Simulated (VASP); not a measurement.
# TaRu in VASP: a series of runs, part 2 of 3

VASP 6.6.1. Earlier steps stand in the parts before.

## Step 4: Work function, revPBE

Input file INCAR:

```
PREC = Accurate
ENCUT = 520
EDIFF = 1E-6
ISMEAR = -1
SIGMA = 0.05
LREAL = F
LASPH = T
NELM = 100
ALGO = Fast
ISIF = 2
LWAVE = F
LCHARG = T
LDIPOL = T
IDIPOL = 3
DIPOL = 0.5 0.5 0.500
GGA = RE
LELF = T
LVHAR = T
LVACPOTAV = T
```

Input file KPOINTS:

```
Automatic mesh
0
Gamma
  6 6 1
```

Input file POSCAR:

```
TaRu
1.0
    3.1870000000      0.0000000000      0.0000000000
    0.0000000000      3.1870000000      0.0000000000
    0.0000000000      0.0000000000     26.1545000000
Ta Ru
4 4
Direct
    0.5000000000      0.5000000000      0.2867575369
    0.5000000000      0.5000000000      0.4086103730
    0.5000000000      0.5000000000      0.5304632090
    0.5000000000      0.5000000000      0.6523160450
    0.0000000000      0.0000000000      0.3476839550
    0.0000000000      0.0000000000      0.4695367910
    0.0000000000      0.0000000000      0.5913896270
    0.0000000000      0.0000000000      0.7132424631
```

Potentials or basis: VASP PAW PBE potentials, release 64 (Ta_pv, Ru_pv).

Started as:

```console
cat potpaw_PBE.64/Ta_pv/POTCAR potpaw_PBE.64/Ru_pv/POTCAR > POTCAR
mpirun -np 1 vasp_std > vasp.out
```

OUTCAR:

```text
PREC = Accurate
   ENCUT = 520
   EDIFF = 1E-6
   ISMEAR = -1
   LREAL = F
   LASPH = T
   NELM = 100
   ISIF = 2
   GGA = RE

 ion  position               nearest neighbor table
   1  0.500  0.500  0.287-   5 2.76   5 2.76   5 2.76   5 2.76   2 3.19
   2  0.500  0.500  0.409-   5 2.76   6 2.76   5 2.76   6 2.76   5 2.76   6 2.76   5 2.76   6 2.76
                             3 3.19   1 3.19
   3  0.500  0.500  0.530-   6 2.76   6 2.76   6 2.76   6 2.76   7 2.76   7 2.76   7 2.76   7 2.76
                             2 3.19   4 3.19
   4  0.500  0.500  0.652-   7 2.76   7 2.76   7 2.76   7 2.76   8 2.76   8 2.76   8 2.76   8 2.76
                             3 3.19
   5  0.000  0.000  0.348-   2 2.76   2 2.76   2 2.76   2 2.76   1 2.76   1 2.76   1 2.76   1 2.76
                             6 3.19
   6  0.000  0.000  0.470-   3 2.76   3 2.76   3 2.76   3 2.76   2 2.76   2 2.76   2 2.76   2 2.76
                             7 3.19   5 3.19
   7  0.000  0.000  0.591-   3 2.76   4 2.76   3 2.76   4 2.76   3 2.76   4 2.76   3 2.76   4 2.76
                             6 3.19   8 3.19
   8  0.000  0.000  0.713-   4 2.76   4 2.76   4 2.76   4 2.76   7 3.19

  LATTYP: Found a simple tetragonal cell.
 ALAT       =     3.1870000000
 C/A-ratio  =     8.2066206464

  Lattice vectors:

 A1 = (   3.1870000000,   0.0000000000,   0.0000000000)
 A2 = (   0.0000000000,   3.1870000000,   0.0000000000)
 A3 = (   0.0000000000,   0.0000000000,  26.1545000000)

Analysis of symmetry for initial positions (statically):
=====================================================================
 Subroutine PRICEL returns:
 Original cell was already a primitive cell.

 Routine SETGRP: Setting up the symmetry group for a
 simple tetragonal supercell.

 Subroutine GETGRP returns: Found  8 space group operations
 (whereof  8 operations were pure point group operations)
 out of a pool of 16 trial point group operations.

The static configuration has the point symmetry C_4v.

Analysis of symmetry for dynamics (positions and initial velocities):
=====================================================================
 Subroutine PRICEL returns:
 Original cell was already a primitive cell.

 Routine SETGRP: Setting up the symmetry group for a
 simple tetragonal supercell.

 Subroutine GETGRP returns: Found  8 space group operations
 (whereof  8 operations were pure point group operations)
 out of a pool of 16 trial point group operations.

The dynamic configuration has the point symmetry C_4v.

 Subroutine INISYM returns: Found  8 space group operations
 (whereof  8 operations are pure point group operations),
 and found     1 'primitive' translations

----------------------------------------------------------------------------------------

                                     Primitive cell

  volume of cell :     265.6504

  direct lattice vectors                    reciprocal lattice vectors
     3.187000000  0.000000000  0.000000000     0.313774710  0.000000000  0.000000000
     0.000000000  3.187000000  0.000000000     0.000000000  0.313774710  0.000000000
     0.000000000  0.000000000 26.154500000     0.000000000  0.000000000  0.038234338

  length of vectors
     3.187000000  3.187000000 26.154500000     0.313774710  0.313774710  0.038234338

  position of ions in fractional coordinates (direct lattice)
     0.500000000  0.500000000  0.286757537
     0.500000000  0.500000000  0.408610373
     0.500000000  0.500000000  0.530463209
     0.500000000  0.500000000  0.652316045
     0.000000000  0.000000000  0.347683955
[... 60 lines left out ...]
   NGXF,Y,Z  is equivalent  to a cutoff of  25.04, 25.04, 24.92 a.u.
 SYSTEM =  unknown system
   PREC   = accura    normal or accurate (medium, high low for compatibility)
   ISTART =      0    job   : 0-new  1-cont  2-samecut
   ICHARG =      2    charge: 1-file 2-atom 10-const
   ISPIN  =      1    spin polarized calculation?
   LNONCOLLINEAR =      F non collinear calculations
   LSORBIT =      F    spin-orbit coupling
   LASPH  =      T    aspherical Exc in radial PAW
   ENCUT  =  520.0 eV  38.22 Ry    6.18 a.u.   5.93  5.93 48.63*2*pi/ulx,y,z
   NELM   =    100;   NELMIN=  2; NELMDL= -5     # of ELM steps
   EDIFF  = 0.1E-05   stopping-criterion for ELM
   LREAL  =      F    real-space projection
   EDIFFG = 0.1E-04   stopping-criterion for IOM
   NSW    =      0    number of steps for IOM
   IBRION =     -1    ionic relax: 0-MD 1-quasi-New 2-CG
   NFREE  =      0    steps in history (QN), initial steepest desc. (CG)
   ISIF   =      2    stress and relaxation
   ISYM   =      2    0-nonsym 1-usesym 2-fastsym
   POTIM  = 0.5000    time-step for ionic-motion
   TEBEG  =    0.0;   TEEND  =   0.0 temperature during run
   PSTRESS=    0.0 pullay stress
   NELECT =     100.0000    total number of electrons
   NUPDOWN=      -1.0000    fix difference up-down
   EMIN   =  10.00;   EMAX   =-10.00  energy-range for DOS
   EFERMI =   0.00;   METHOD = LEGACY
   ISMEAR =    -1;   SIGMA  =   0.05  broadening in eV -4-tet -1-fermi 0-gaus
   EFERMI_NEDOS =   21; number of points for ismear=-14 and -15
   IALGO  =     68    algorithm
   IMIX   =      4    mixing-type and parameters
     AMIX     =   0.40;   BMIX     =  1.00
     AMIX_MAG =   1.60;   BMIX_MAG =  1.00
  volume/ion in A,a.u.               =      33.21       224.09
  Fermi-wavevector in a.u.,A,eV,Ry     =   1.182056  2.233762 19.010821  1.397256
  Thomas-Fermi vector in A             =   2.318317
   LORBIT       =      0    0 simple, 1 ext, 2 COOP (PROOUT), +10 PAW based schemes
   GGA     = RE    functional components
   LHFCALC =     F    Hartree Fock is set to
   AEXX    =    0.0000 exact exchange contribution
   IVDW    =     0    specifies the selected vdW correction
   LEPSILON=     F    determine dielectric tensor
   LRPA    =     F    only Hartree local field effects (RPA)
 non-spin polarized calculation
 RMM-DIIS sequential band-by-band and
  energy-cutoff  :      520.00
  volume of cell :      265.65
 maximum number of plane-waves:      7248
 NGX is ok and might be reduce to    24
   NGX = 11   NGY = 11   NGZ = 97

 number of electron     100.0000000 magnetization

 dipolmoment           0.000000      0.000000      0.021475 electrons x Angstroem

 number of electron      99.9999984 magnetization

 dipolmoment           0.000000      0.000000     -0.032253 electrons x Angstroem

 Free energy of the ion-electron system (eV)
  ---------------------------------------------------
  ext. energy  EPLUGINS =         0.00000000
  ---------------------------------------------------
  free energy    TOTEN  =       -79.25966509 eV

  energy without entropy =      -79.16869017  energy(sigma->0) =      -79.21417763

 E-fermi :   2.4334     XC(G=0):  -7.2943

 val. band max:        2.3933811388   @ k =   0.5000   0.0000   0.0000
 cond. band min:       2.4340228659   @ k =   0.5000   0.3333   0.0000
 fundamental gap:      0.0406417272
 Fermi energy:         2.4334247228

 k-point     1 :       0.0000    0.0000    0.0000
  band No.  band energies     occupation
      1     -40.8016      2.00000
      2     -40.7347      2.00000
      3     -40.7123      2.00000
      4     -40.7123      2.00000
      5     -40.7060      2.00000
      6     -40.6863      2.00000
[... 619 lines left out ...]
     59       4.4888      0.00000
     60       4.4888      0.00000

------------------------ aborting loop because EDIFF is reached ----------------------------------------

  FORCE on cell =-STRESS in cart. coord.  units (eV):
  Direction    XX          YY          ZZ          XY          YZ          ZX
  --------------------------------------------------------------------------------------
  -------------------------------------------------------------------------------------
  Total       -7.6921534     -7.6921534     -5.6883485      0.0000000      0.0000000      0.0000000
  in kB      -46.3925204    -46.3925204    -34.3072752      0.0000000      0.0000000      0.0000000
  external PRESSURE =     -42.3641054 kB  Pullay stress =       0.0000000 kB

 VOLUME and BASIS-vectors are now :
 -----------------------------------------------------------------------------
  energy-cutoff  :      520.00
  volume of cell :      265.65
      direct lattice vectors                 reciprocal lattice vectors
     3.187000000  0.000000000  0.000000000     0.313774710  0.000000000  0.000000000
     0.000000000  3.187000000  0.000000000     0.000000000  0.313774710  0.000000000
     0.000000000  0.000000000 26.154500000     0.000000000  0.000000000  0.038234338

 POSITION                                       TOTAL-FORCE (eV/Angst)
 -----------------------------------------------------------------------------------
      1.59350      1.59350      7.50000         0.000000     -0.000000      0.649415
      1.59350      1.59350     10.68700         0.000000      0.000000     -0.410840
      1.59350      1.59350     13.87400         0.000000     -0.000000      0.120848
      1.59350      1.59350     17.06100        -0.000000     -0.000000      2.714187
      0.00000      0.00000      9.09350         0.000000     -0.000000     -0.202757
      0.00000      0.00000     12.28050         0.000000     -0.000000     -0.186360
      0.00000      0.00000     15.46750         0.000000     -0.000000     -0.042781
      0.00000      0.00000     18.65450         0.000000     -0.000000     -2.641713
 -----------------------------------------------------------------------------------
    total drift:                                0.000000      0.000000     -0.000709

  FREE ENERGIE OF THE ION-ELECTRON SYSTEM (eV)
  ---------------------------------------------------
  free  energy   TOTEN  =       -79.2596650918 eV

  energy  without entropy=      -79.1686901676  energy(sigma->0) =      -79.21417763

 vacuum level on the upper side and lower side of the slab         6.332         6.906
```

It took 5.5 min on 1 thread of AMD EPYC 9R45 (Zen 5), shared host; peak memory 0.37 GiB.

What came out:

* Free energy: -79.2597 eV
* Largest force: 2.714 eV/Å
* Band gap on the k mesh: none (metal or under the smearing width)
* Work function of the upper face: 3.90 eV
* Work function of the lower face: 4.47 eV

Forces on the atoms (eV/Å):
```
Ta   0.000  0.000  0.649
Ta   0.000  0.000 -0.411
Ta   0.000  0.000  0.121
Ta   0.000  0.000  2.714
Ru   0.000  0.000 -0.203
Ru   0.000  0.000 -0.186
Ru   0.000  0.000 -0.043
Ru   0.000  0.000 -2.642
```

Levels at points of the mesh, in eV from the Fermi level:
```tsv
k point	band 47	band 48	band 49	band 50	band 51	band 52	band 53	band 54
(0.00, 0.00, 0.00)	-1.12	-1.12	-0.82	-0.38	-0.36	-0.09	0.17	0.36
(0.50, 0.00, 0.00)	-0.90	-0.64	-0.43	-0.38	-0.04	0.02	0.35	0.60
(0.50, 0.50, 0.00)	-0.32	-0.28	-0.17	-0.13	0.09	0.20	0.36	0.81
```

Caveat: the PAW data sets were made with another functional, which shifts forces and pressure a little. The run has no spin-orbit coupling, so splittings on Ta are missing.

(Part 2 of 3 ends here.)
